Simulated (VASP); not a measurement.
# MoRh (P-6m2) in VASP: single point with PBEsol+D3(BJ)

Aim: the single point of MoRh with PBEsol+D3(BJ).

Everything below comes from runs of VASP 6.6.1. Logs are shortened: lines on timing, memory, paths and dates and some standing lists are left out, and cuts for length are marked.

## Step 1: The cell of the first run

It takes space group P-6m2 (No. 187, hexagonal). The conventional cell has a = 2.795 Å, b = 2.795 Å, c = 4.437 Å, α = 90.00°, β = 90.00°, γ = 120.00°. Mo (site symmetry -6m2) has 6 Rh at 2.74 Å and 6 Mo at 2.80 Å within 3.6 Å. Rh (site symmetry -6m2) has 6 Mo at 2.74 Å and 6 Rh at 2.80 Å within 3.6 Å.

## Step 2: Single point, PBEsol+D3(BJ)

The input, INCAR:

```
SYSTEM = MoRh
PREC     = Accurate       ! precision mode
ENCUT    = 520            ! plane-wave cutoff, eV
EDIFF    = 1E-6           ! SCF threshold, eV
ISMEAR   = -1             ! smearing method
SIGMA    = 0.1            ! smearing width, eV
LREAL    = .FALSE.        ! projectors in reciprocal space
LASPH    = .TRUE.         ! aspherical terms in the spheres
NELM     = 60             ! most SCF steps
ALGO     = Normal         ! electronic algorithm
ISIF     = 2              ! what is computed and relaxed
LWAVE    = .FALSE.        ! write WAVECAR
LCHARG   = .FALSE.        ! write CHGCAR
GGA      = PS             ! functional
IVDW     = 12             ! dispersion correction
NBANDS   = 22             ! bands
```

The input, KPOINTS:

```
regular mesh
0
G
  10 10 6
  0 0 0
```

The input, POSCAR:

```
MoRh
1.0
    2.7954300000      0.0000000000      0.0000000000
   -1.3977200000      2.4209200000      0.0000000000
    0.0000000000      0.0000000000      4.4373700000
Mo Rh
1 1
Direct
    0.0000000000      0.0000000000      0.5000000000
    0.3333333333      0.6666666667      0.0000000000
```

Potentials or basis: VASP PAW PBE potentials, release 64 (Mo_sv, Rh_pv).

The run is started by

```console
$ cat potpaw_PBE.64/Mo_sv/POTCAR potpaw_PBE.64/Rh_pv/POTCAR > POTCAR
$ mpirun -np 1 vasp_std > vasp.out
```

OUTCAR:

```text
SYSTEM = MoRh
   PREC = Accurate
   ENCUT = 520
   EDIFF = 1E-6
   ISMEAR = -1
   LREAL = .FALSE.
   LASPH = .TRUE.
   NELM = 60
   ISIF = 2
   GGA = PS
   IVDW = 12
 IVDW          = 12

 ion  position               nearest neighbor table
   1  0.000  0.000  0.500-   2 2.74   2 2.74   2 2.74   2 2.74   2 2.74   2 2.74
   2  0.333  0.667  0.000-   1 2.74   1 2.74   1 2.74   1 2.74   1 2.74   1 2.74

  LATTYP: Found a hexagonal cell.
 ALAT       =     2.7954300000
 C/A-ratio  =     1.5873658078

  Lattice vectors:

 A1 = (   2.7954300000,   0.0000000000,   0.0000000000)
 A2 = (  -1.3977200000,   2.4209200000,   0.0000000000)
 A3 = (   0.0000000000,   0.0000000000,   4.4373700000)

Analysis of symmetry for initial positions (statically):
=====================================================================
 Subroutine PRICEL returns:
 Original cell was already a primitive cell.

 Routine SETGRP: Setting up the symmetry group for a
 hexagonal supercell.

 Subroutine GETGRP returns: Found 12 space group operations
 (whereof 12 operations were pure point group operations)
 out of a pool of 24 trial point group operations.

The static configuration has the point symmetry D_3h.

Analysis of symmetry for dynamics (positions and initial velocities):
=====================================================================
 Subroutine PRICEL returns:
 Original cell was already a primitive cell.

 Routine SETGRP: Setting up the symmetry group for a
 hexagonal supercell.

 Subroutine GETGRP returns: Found 12 space group operations
 (whereof 12 operations were pure point group operations)
 out of a pool of 24 trial point group operations.

The dynamic configuration has the point symmetry D_3h.

 Subroutine INISYM returns: Found 12 space group operations
 (whereof 12 operations are pure point group operations),
 and found     1 'primitive' translations

----------------------------------------------------------------------------------------

                                     Primitive cell

  volume of cell :      30.0300

  direct lattice vectors                    reciprocal lattice vectors
     2.795430000  0.000000000  0.000000000     0.357726718  0.206533792  0.000000000
    -1.397720000  2.420920000  0.000000000     0.000000000  0.413066107  0.000000000
     0.000000000  0.000000000  4.437370000     0.000000000  0.000000000  0.225358715

  length of vectors
     2.795430000  2.795438221  4.437370000     0.413067322  0.413066107  0.225358715

  position of ions in fractional coordinates (direct lattice)
     0.000000000  0.000000000  0.500000000
     0.333333333  0.666666667  0.000000000

  ion indices of the primitive-cell ions
   primitive index   ion index
                 1           1
                 2           2

----------------------------------------------------------------------------------------

 KPOINTS: regular mesh

Automatic generation of k-mesh.
 Grid dimensions read from file:
 generate k-points for:   10   10    6

 Generating k-lattice:

  Cartesian coordinates                     Fractional coordinates (reciprocal lattice)
     0.035772672  0.020653379  0.000000000     0.100000000  0.000000000  0.000000000
     0.000000000  0.041306611  0.000000000     0.000000000  0.100000000  0.000000000
     0.000000000  0.000000000  0.037559786     0.000000000  0.000000000  0.166666667

  Length of vectors
     0.041306732  0.041306611  0.037559786

  Shift w.r.t. Gamma in fractional coordinates (k-lattice)
     0.000000000  0.000000000  0.000000000

 Subroutine IBZKPT returns following result:
 ===========================================

 Found     56 irreducible k-points:

 Following reciprocal coordinates:
            Coordinates               Weight
  0.000000  0.000000  0.000000      1.000000
  0.100000  0.000000  0.000000      6.000000
  0.200000  0.000000  0.000000      6.000000
  0.300000  0.000000  0.000000      6.000000
  0.400000  0.000000  0.000000      6.000000
  0.500000  0.000000  0.000000      3.000000
[... 16 lines left out ...]
  0.300000  0.100000  0.166667     24.000000
  0.400000  0.100000  0.166667     24.000000
 [... further k-points ...]
   k-points           NKPTS =     56   k-points in BZ     NKDIM =     56   number of bands    NBANDS=     22
   number of dos      NEDOS =    301   number of ions     NIONS =      2
   total plane-waves  NPLWV =  20736
   dimension x,y,z NGX =    24 NGY =   24 NGZ =   36
   dimension x,y,z NGXF=    48 NGYF=   48 NGZF=   72
   ions per type =               1   1
   NGX,Y,Z   is equivalent  to a cutoff of  14.27, 14.27, 13.49 a.u.
   NGXF,Y,Z  is equivalent  to a cutoff of  28.55, 28.55, 26.97 a.u.
 SYSTEM =  MoRh
   PREC   = accura    normal or accurate (medium, high low for compatibility)
   ISTART =      0    job   : 0-new  1-cont  2-samecut
   ICHARG =      2    charge: 1-file 2-atom 10-const
   ISPIN  =      1    spin polarized calculation?
   LNONCOLLINEAR =      F non collinear calculations
   LSORBIT =      F    spin-orbit coupling
   LASPH  =      T    aspherical Exc in radial PAW
   ENCUT  =  520.0 eV  38.22 Ry    6.18 a.u.   5.20  5.20  8.25*2*pi/ulx,y,z
   NELM   =     60;   NELMIN=  2; NELMDL= -5     # of ELM steps
   EDIFF  = 0.1E-05   stopping-criterion for ELM
   LREAL  =      F    real-space projection
   EDIFFG = 0.1E-04   stopping-criterion for IOM
   NSW    =      0    number of steps for IOM
   IBRION =     -1    ionic relax: 0-MD 1-quasi-New 2-CG
   NFREE  =      0    steps in history (QN), initial steepest desc. (CG)
   ISIF   =      2    stress and relaxation
   ISYM   =      2    0-nonsym 1-usesym 2-fastsym
   POTIM  = 0.5000    time-step for ionic-motion
   TEBEG  =    0.0;   TEEND  =   0.0 temperature during run
   PSTRESS=    0.0 pullay stress
   NELECT =      29.0000    total number of electrons
   NUPDOWN=      -1.0000    fix difference up-down
   EMIN   =  10.00;   EMAX   =-10.00  energy-range for DOS
   EFERMI =   0.00;   METHOD = LEGACY
   ISMEAR =    -1;   SIGMA  =   0.10  broadening in eV -4-tet -1-fermi 0-gaus
   EFERMI_NEDOS =   21; number of points for ismear=-14 and -15
   IALGO  =     38    algorithm
   IMIX   =      4    mixing-type and parameters
     AMIX     =   0.40;   BMIX     =  1.00
     AMIX_MAG =   1.60;   BMIX_MAG =  1.00
  volume/ion in A,a.u.               =      15.01       101.33
  Fermi-wavevector in a.u.,A,eV,Ry     =   1.618164  3.057887 35.626249  2.618455
  Thomas-Fermi vector in A             =   2.712472
   LORBIT       =      0    0 simple, 1 ext, 2 COOP (PROOUT), +10 PAW based schemes
   GGA     = PS    functional components
   LHFCALC =     F    Hartree Fock is set to
   AEXX    =    0.0000 exact exchange contribution
   IVDW    =    12    specifies the selected vdW correction
   LEPSILON=     F    determine dielectric tensor
   LRPA    =     F    only Hartree local field effects (RPA)
 non-spin polarized calculation
  energy-cutoff  :      520.00
  volume of cell :       30.03
 maximum number of plane-waves:       820
 NGX is ok and might be reduce to    24
   NGX = 11   NGY = 11   NGZ = 17

 number of electron      28.9999993 magnetization

 Free energy of the ion-electron system (eV)
  ---------------------------------------------------
  ext. energy  EPLUGINS =         0.00000000
  ---------------------------------------------------
  free energy    TOTEN  =       -20.10531768 eV

  energy without entropy =      -20.02975737  energy(sigma->0) =      -20.06753753

 E-fermi :  11.6073     XC(G=0): -13.7122

 val. band max:       11.6055436583   @ k =   0.3000   0.1000   0.3333
 cond. band min:      11.6100658506   @ k =   0.1000   0.0000   0.1667
 fundamental gap:      0.0045221922
 Fermi energy:        11.6072825589

 k-point     1 :       0.0000    0.0000    0.0000
  band No.  band energies     occupation
      1     -49.2442      2.00000
      2     -35.0245      2.00000
      3     -34.6920      2.00000
      4     -34.6920      2.00000
      5     -23.4136      2.00000
      6     -22.6942      2.00000
[... 14 lines left out ...]
     21      25.5778      0.00000
     22      28.2441      0.00000

 k-point     2 :       0.1000    0.0000    0.0000
  band No.  band energies     occupation
      1     -49.2281      2.00000
      2     -35.0185      2.00000
      3     -34.7286      2.00000
      4     -34.7009      2.00000
      5     -23.4004      2.00000
      6     -22.8057      2.00000
[... 14 lines left out ...]
     21      26.2617      0.00000
     22      28.6418      0.00000

 k-point     3 :       0.2000    0.0000    0.0000
  band No.  band energies     occupation
      1     -49.1856      2.00000
      2     -35.0028      2.00000
      3     -34.8238      2.00000
      4     -34.7241      2.00000
      5     -23.3657      2.00000
      6     -23.0915      2.00000
[... 14 lines left out ...]
     21      26.4170      0.00000
     22      28.3809      0.00000

 k-point     4 :       0.3000    0.0000    0.0000
  band No.  band energies     occupation
      1     -49.1327      2.00000
      2     -34.9835      2.00000
      3     -34.9400      2.00000
      4     -34.7527      2.00000
      5     -23.4333      2.00000
      6     -23.3224      2.00000
[... 14 lines left out ...]
     21      23.5122      0.00000
     22      26.7130      0.00000

 k-point     5 :       0.4000    0.0000    0.0000
  band No.  band energies     occupation
      1     -49.0894      2.00000
      2     -35.0330      2.00000
      3     -34.9678      2.00000
      4     -34.7758      2.00000
      5     -23.7016      2.00000
      6     -23.2870      2.00000
[... 417 lines left out ...]
 k-point    22 :       0.2000    0.1000    0.1667
  band No.  band energies     occupation
      1     -49.1512      2.00000
      2     -34.9886      2.00000
      3     -34.8916      2.00000
      4     -34.7519      2.00000
      5     -23.3421      2.00000
      6     -23.2870      2.00000
[... 14 lines left out ...]
     21      25.3570      0.00000
     22      26.7267      0.00000

 k-point    23 :       0.3000    0.1000    0.1667
  band No.  band energies     occupation
      1     -49.1029      2.00000
      2     -34.9900      2.00000
      3     -34.9721      2.00000
      4     -34.7845      2.00000
      5     -23.5715      2.00000
      6     -23.2981      2.00000
[... 14 lines left out ...]
     21      23.8263      0.00000
     22      25.0759      0.00000

 k-point    24 :       0.4000    0.1000    0.1667
  band No.  band energies     occupation
      1     -49.0728      2.00000
      2     -35.0499      2.00000
      3     -34.9623      2.00000
      4     -34.8047      2.00000
      5     -23.7430      2.00000
      6     -23.2714      2.00000
[... 14 lines left out ...]
     21      23.3924      0.00000
     22      23.7827      0.00000

 [... further k-points ...]

------------------------ aborting loop because EDIFF is reached ----------------------------------------

 Edisp (eV)   -1.28432

 E8    (eV) :    -0.8808

  FORCE on cell =-STRESS in cart. coord.  units (eV):
  Direction    XX          YY          ZZ          XY          YZ          ZX
  --------------------------------------------------------------------------------------
  -------------------------------------------------------------------------------------
  Total      -3.57812    -3.57814    -3.28812     0.00001     0.00000     0.00000
  in kB    -190.90206  -190.90310  -175.43008     0.00039     0.00000     0.00000
  external pressure =     -185.75 kB  Pullay stress =        0.00 kB

 VOLUME and BASIS-vectors are now :
 -----------------------------------------------------------------------------
  energy-cutoff  :      520.00
  volume of cell :       30.03
      direct lattice vectors                 reciprocal lattice vectors
     2.795430000  0.000000000  0.000000000     0.357726718  0.206533792  0.000000000
    -1.397720000  2.420920000  0.000000000     0.000000000  0.413066107  0.000000000
     0.000000000  0.000000000  4.437370000     0.000000000  0.000000000  0.225358715

 POSITION                                       TOTAL-FORCE (eV/Angst)
 -----------------------------------------------------------------------------------
      0.00000      0.00000      2.21868         0.000000      0.000000      0.000000
     -0.00000      1.61395      0.00000        -0.000000     -0.000000      0.000000
 -----------------------------------------------------------------------------------
    total drift:                               -0.000016     -0.000021     -0.000000

  FREE ENERGIE OF THE ION-ELECTRON SYSTEM (eV)
  ---------------------------------------------------
  free  energy   TOTEN  =       -21.3896339361 eV

  energy  without entropy=      -21.3140736195  energy(sigma->0) =      -21.35185378
```

Wall time 47 s (1 thread of Intel Xeon 8259CL, shared host); peak memory 0.19 GiB.

What came out:

```yaml
Free_energy: -21.3896 eV
Pressure: -18.6 GPa
Band_gap_on_the_k_mesh: zero (an odd number of electrons rules out a gap without spin polarisation)
Dispersion_energy_per_atom: -0.642 eV
```

Stress tensor (GPa, compression positive):
```
-19.09   0.00   0.00
  0.00 -19.09   0.00
  0.00   0.00 -17.54
```

Caveat: the cell stands under tension; the PAW data sets were made with another functional, which shifts forces and pressure a little.
